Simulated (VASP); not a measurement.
# TiOs (Pm-3m) in VASP: single point with r2SCAN

Aim: the single point of TiOs with r2SCAN.

Program: VASP 6.6.1. These are calculated values, not measurements. Logs are shortened: lines on timing, memory, paths and dates and some standing lists are left out, and cuts for length are marked.

## Step 1: The cell of the first run

It takes space group Pm-3m (No. 221, cubic). The conventional cell has a = 3.114 Å, b = 3.114 Å, c = 3.114 Å, α = 90.00°, β = 90.00°, γ = 90.00°. Within 3.6 Å of Os (site symmetry m-3m) lie 8 Ti at 2.70 Å and 6 Os at 3.11 Å. Ti (site symmetry m-3m) has 8 Os at 2.70 Å and 6 Ti at 3.11 Å within 3.6 Å.

## Step 2: Single point, r2SCAN

File POSCAR:

```
TiOs
1.0
    3.1144162800      0.0000000000      0.0000000000
    0.0000000000      3.1144162800      0.0000000000
    0.0000000000      0.0000000000      3.1144162800
Os Ti
1 1
Direct
    0.0000000000      0.0000000000      0.0000000000
    0.5000000000      0.5000000000      0.5000000000
```

File INCAR.step1:

```
ALGO = Normal
EDIFF = 1E-5
ENCUT = 660
GGA = PE
GGA_COMPAT = F
ISMEAR = 1
LASPH = T
LCHARG = F
LREAL = F
LWAVE = T
NBANDS = 17
NELM = 120
PREC = Accurate
SIGMA = 0.0153
```

File INCAR.step2:

```
ALGO = Normal
EDIFF = 1E-6
ENCUT = 660
GGA_COMPAT = F
ISIF = 2
ISMEAR = 1
ISTART = 1
LASPH = T
LCHARG = F
LMIXTAU = T
LREAL = F
LWAVE = F
METAGGA = R2SCAN
NBANDS = 17
NELM = 120
PREC = Accurate
SIGMA = 0.0153
```

File KPOINTS:

```
k-points
0
Gamma
  8 8 8
```

Potentials or basis: VASP PAW PBE potentials, release 64 (Os, Ti_sv).

Started as:

```bash
cat potpaw_PBE.64/Os/POTCAR potpaw_PBE.64/Ti_sv/POTCAR > POTCAR
cp INCAR.step1 INCAR
mpirun -np 1 vasp_std > vasp.out
cp INCAR.step2 INCAR
mpirun -np 1 vasp_std > vasp.out
```

OUTCAR:

```text
EDIFF = 1E-6
   ENCUT = 660
   ISIF = 2
   ISMEAR = 1
   ISTART = 1
   LASPH = T
   LREAL = F
   METAGGA = R2SCAN
   NELM = 120
   PREC = Accurate

 ion  position               nearest neighbor table
   1  0.000  0.000  0.000-   2 2.70   2 2.70   2 2.70   2 2.70   2 2.70   2 2.70   2 2.70   2 2.70

   2  0.500  0.500  0.500-   1 2.70   1 2.70   1 2.70   1 2.70   1 2.70   1 2.70   1 2.70   1 2.70

  LATTYP: Found a simple cubic cell.
 ALAT       =     3.1144162800

  Lattice vectors:

 A1 = (   3.1144162800,   0.0000000000,   0.0000000000)
 A2 = (   0.0000000000,   3.1144162800,   0.0000000000)
 A3 = (   0.0000000000,   0.0000000000,   3.1144162800)

Analysis of symmetry for initial positions (statically):
=====================================================================
 Subroutine PRICEL returns:
 Original cell was already a primitive cell.

 Routine SETGRP: Setting up the symmetry group for a
 simple cubic supercell.

 Subroutine GETGRP returns: Found 48 space group operations
 (whereof 48 operations were pure point group operations)
 out of a pool of 48 trial point group operations.

The static configuration has the point symmetry O_h .

Analysis of symmetry for dynamics (positions and initial velocities):
=====================================================================
 Subroutine PRICEL returns:
 Original cell was already a primitive cell.

 Routine SETGRP: Setting up the symmetry group for a
 simple cubic supercell.

 Subroutine GETGRP returns: Found 48 space group operations
 (whereof 48 operations were pure point group operations)
 out of a pool of 48 trial point group operations.

The dynamic configuration has the point symmetry O_h .

 Subroutine INISYM returns: Found 48 space group operations
 (whereof 48 operations are pure point group operations),
 and found     1 'primitive' translations

----------------------------------------------------------------------------------------

                                     Primitive cell

  volume of cell :      30.2086

  direct lattice vectors                    reciprocal lattice vectors
     3.114416280  0.000000000  0.000000000     0.321087456  0.000000000  0.000000000
     0.000000000  3.114416280  0.000000000     0.000000000  0.321087456  0.000000000
     0.000000000  0.000000000  3.114416280     0.000000000  0.000000000  0.321087456

  length of vectors
     3.114416280  3.114416280  3.114416280     0.321087456  0.321087456  0.321087456

  position of ions in fractional coordinates (direct lattice)
     0.000000000  0.000000000  0.000000000
     0.500000000  0.500000000  0.500000000

  ion indices of the primitive-cell ions
   primitive index   ion index
                 1           1
                 2           2

----------------------------------------------------------------------------------------

 KPOINTS: k-points

Automatic generation of k-mesh.
 Grid dimensions read from file:
 generate k-points for:    8    8    8

 Generating k-lattice:

  Cartesian coordinates                     Fractional coordinates (reciprocal lattice)
     0.040135932  0.000000000  0.000000000     0.125000000  0.000000000  0.000000000
     0.000000000  0.040135932  0.000000000     0.000000000  0.125000000  0.000000000
     0.000000000  0.000000000  0.040135932     0.000000000  0.000000000  0.125000000

  Length of vectors
     0.040135932  0.040135932  0.040135932

  Shift w.r.t. Gamma in fractional coordinates (k-lattice)
     0.000000000  0.000000000  0.000000000

 Subroutine IBZKPT returns following result:
 ===========================================

 Found     35 irreducible k-points:

 Following reciprocal coordinates:
            Coordinates               Weight
  0.000000  0.000000  0.000000      1.000000
  0.125000  0.000000  0.000000      6.000000
  0.250000  0.000000  0.000000      6.000000
  0.375000  0.000000  0.000000      6.000000
  0.500000  0.000000  0.000000      3.000000
  0.125000  0.125000  0.000000     12.000000
[... 16 lines left out ...]
  0.375000  0.375000  0.125000     24.000000
  0.500000  0.375000  0.125000     24.000000
 [... further k-points ...]
   k-points           NKPTS =     35   k-points in BZ     NKDIM =     35   number of bands    NBANDS=     17
   number of dos      NEDOS =    301   number of ions     NIONS =      2
   total plane-waves  NPLWV =  21952
   dimension x,y,z NGX =    28 NGY =   28 NGZ =   28
   dimension x,y,z NGXF=    56 NGYF=   56 NGZF=   56
   ions per type =               1   1
   NGX,Y,Z   is equivalent  to a cutoff of  14.95, 14.95, 14.95 a.u.
   NGXF,Y,Z  is equivalent  to a cutoff of  29.89, 29.89, 29.89 a.u.
 SYSTEM =  unknown system
   PREC   = accura    normal or accurate (medium, high low for compatibility)
   ISTART =      1    job   : 0-new  1-cont  2-samecut
   ICHARG =      0    charge: 1-file 2-atom 10-const
   ISPIN  =      1    spin polarized calculation?
   LNONCOLLINEAR =      F non collinear calculations
   LSORBIT =      F    spin-orbit coupling
   LASPH  =      T    aspherical Exc in radial PAW
   ENCUT  =  660.0 eV  48.51 Ry    6.96 a.u.   6.52  6.52  6.52*2*pi/ulx,y,z
   NELM   =    120;   NELMIN=  2; NELMDL=  0     # of ELM steps
   EDIFF  = 0.1E-05   stopping-criterion for ELM
   LREAL  =      F    real-space projection
   EDIFFG = 0.1E-04   stopping-criterion for IOM
   NSW    =      0    number of steps for IOM
   IBRION =     -1    ionic relax: 0-MD 1-quasi-New 2-CG
   NFREE  =      0    steps in history (QN), initial steepest desc. (CG)
   ISIF   =      2    stress and relaxation
   ISYM   =      2    0-nonsym 1-usesym 2-fastsym
   POTIM  = 0.5000    time-step for ionic-motion
   TEBEG  =    0.0;   TEEND  =   0.0 temperature during run
   PSTRESS=    0.0 pullay stress
   NELECT =      20.0000    total number of electrons
   NUPDOWN=      -1.0000    fix difference up-down
   EMIN   =  10.00;   EMAX   =-10.00  energy-range for DOS
   EFERMI =   0.00;   METHOD = LEGACY
   ISMEAR =     1;   SIGMA  =   0.02  broadening in eV -4-tet -1-fermi 0-gaus
   EFERMI_NEDOS =   21; number of points for ismear=-14 and -15
   IALGO  =     38    algorithm
   IMIX   =      4    mixing-type and parameters
     AMIX     =   0.40;   BMIX     =  1.00
     AMIX_MAG =   1.60;   BMIX_MAG =  1.00
  volume/ion in A,a.u.               =      15.10       101.93
  Fermi-wavevector in a.u.,A,eV,Ry     =   1.426839  2.696334 27.699669  2.035868
  Thomas-Fermi vector in A             =   2.547073
   LORBIT       =      0    0 simple, 1 ext, 2 COOP (PROOUT), +10 PAW based schemes
   METAGGA = R2SCAN    functional components
   LHFCALC =     F    Hartree Fock is set to
   AEXX    =    0.0000 exact exchange contribution
   IVDW    =     0    specifies the selected vdW correction
   LEPSILON=     F    determine dielectric tensor
   LRPA    =     F    only Hartree local field effects (RPA)
 non-spin polarized calculation
 Methfessel and Paxton  Order N= 1 SIGMA  =   0.02
  energy-cutoff  :      660.00
  volume of cell :       30.21
 maximum number of plane-waves:      1189
 NGX is ok and might be reduce to    28
   NGX = 13   NGY = 13   NGZ = 13

 number of electron      19.9999998 magnetization

 Free energy of the ion-electron system (eV)
  ---------------------------------------------------
  ext. energy  EPLUGINS =         0.00000000
  ---------------------------------------------------
  free energy    TOTEN  =       -67.59894771 eV

  energy without entropy =      -67.59887466  energy(sigma->0) =      -67.59892336

 E-fermi :   8.9871     XC(G=0): -14.0395

 val. band max:        8.9823130103   @ k =   0.5000   0.1250   0.0000
 cond. band min:       9.0835202223   @ k =   0.5000   0.5000   0.1250
 fundamental gap:      0.1012072120
 Fermi energy:         8.9870687607

 k-point     1 :       0.0000    0.0000    0.0000
  band No.  band energies     occupation
      1     -50.5633      2.00000
      2     -25.6575      2.00000
      3     -25.6575      2.00000
      4     -25.6575      2.00000
      5       0.0947      2.00000
      6       3.7183      2.00000
[... 9 lines left out ...]
     16      17.9959      0.00000
     17      17.9959      0.00000

 k-point     2 :       0.1250    0.0000    0.0000
  band No.  band energies     occupation
      1     -50.5599      2.00000
      2     -25.6905      2.00000
      3     -25.6565      2.00000
      4     -25.6565      2.00000
      5       0.4339      2.00000
      6       3.8827      2.00000
[... 9 lines left out ...]
     16      16.8337      0.00000
     17      19.0420      0.00000

 k-point     3 :       0.2500    0.0000    0.0000
  band No.  band energies     occupation
      1     -50.5518      2.00000
      2     -25.7697      2.00000
      3     -25.6543      2.00000
      4     -25.6543      2.00000
      5       1.3599      2.00000
      6       4.3471      2.00000
[... 9 lines left out ...]
     16      14.6443      0.00000
     17      21.3194      0.00000

 k-point     4 :       0.3750    0.0000    0.0000
  band No.  band energies     occupation
      1     -50.5437      2.00000
      2     -25.8479      2.00000
      3     -25.6520      2.00000
      4     -25.6520      2.00000
      5       2.5425      2.00000
      6       4.9835      2.00000
[... 9 lines left out ...]
     16      13.0097      0.00000
     17      23.9088      0.00000
[... 343 lines left out ...]
      1     -50.5301      2.00000
      2     -25.8514      2.00000
      3     -25.7398      2.00000
      4     -25.6675      2.00000
      5       3.8740      2.00000
      6       4.4314      2.00000
[... 9 lines left out ...]
     16      13.2375      0.00000
     17      19.9556      0.00000

 k-point    23 :       0.3750    0.3750    0.1250
  band No.  band energies     occupation
      1     -50.5270      2.00000
      2     -25.8133      2.00000
      3     -25.8053      2.00000
      4     -25.6635      2.00000
      5       3.6824      2.00000
      6       4.2054      2.00000
[... 9 lines left out ...]
     16      14.6651      0.00000
     17      17.9136      0.00000

 k-point    24 :       0.5000    0.3750    0.1250
  band No.  band energies     occupation
      1     -50.5245      2.00000
      2     -25.8364      2.00000
      3     -25.8038      2.00000
      4     -25.6607      2.00000
      5       3.8098      2.00000
      6       3.9096      2.00000
[... 9 lines left out ...]
     16      13.7238      0.00000
     17      17.7940      0.00000

 [... further k-points ...]
[... 5 lines left out ...]
  --------------------------------------------------------------------------------------
  -------------------------------------------------------------------------------------
  Total       -1.4117384     -1.4117384     -1.4117384     -0.0000000     -0.0000000      0.0000000
  in kB      -74.8746537    -74.8746537    -74.8746537     -0.0000000     -0.0000000      0.0000000
  external PRESSURE =     -74.8746537 kB  Pullay stress =       0.0000000 kB

 VOLUME and BASIS-vectors are now :
 -----------------------------------------------------------------------------
  energy-cutoff  :      660.00
  volume of cell :       30.21
      direct lattice vectors                 reciprocal lattice vectors
     3.114416280  0.000000000  0.000000000     0.321087456  0.000000000  0.000000000
     0.000000000  3.114416280  0.000000000     0.000000000  0.321087456  0.000000000
     0.000000000  0.000000000  3.114416280     0.000000000  0.000000000  0.321087456

 POSITION                                       TOTAL-FORCE (eV/Angst)
 -----------------------------------------------------------------------------------
      0.00000      0.00000      0.00000         0.000000      0.000000      0.000000
      1.55721      1.55721      1.55721         0.000000      0.000000      0.000000
 -----------------------------------------------------------------------------------
    total drift:                                0.000000      0.000000      0.000000

  FREE ENERGIE OF THE ION-ELECTRON SYSTEM (eV)
  ---------------------------------------------------
  free  energy   TOTEN  =       -67.5989477056 eV

  energy  without entropy=      -67.5988746593  energy(sigma->0) =      -67.59892336
```

Run time: 3.1 min. Hardware: 1 thread of Intel Xeon 8259CL, shared host; peak memory 0.18 GiB.

Results:

| Property | Result |
| --- | --- |
| Free energy | -67.5989 eV |
| Pressure | -7.5 GPa |
| Band gap on the k mesh | zero (band 10 reaches 9.64 eV, above the bottom of band 11 at 8.69 eV) |

Caveat: the PAW data sets were made with another functional, which shifts forces and pressure a little; spin-orbit coupling is left out, which moves the levels of the heavy elements.
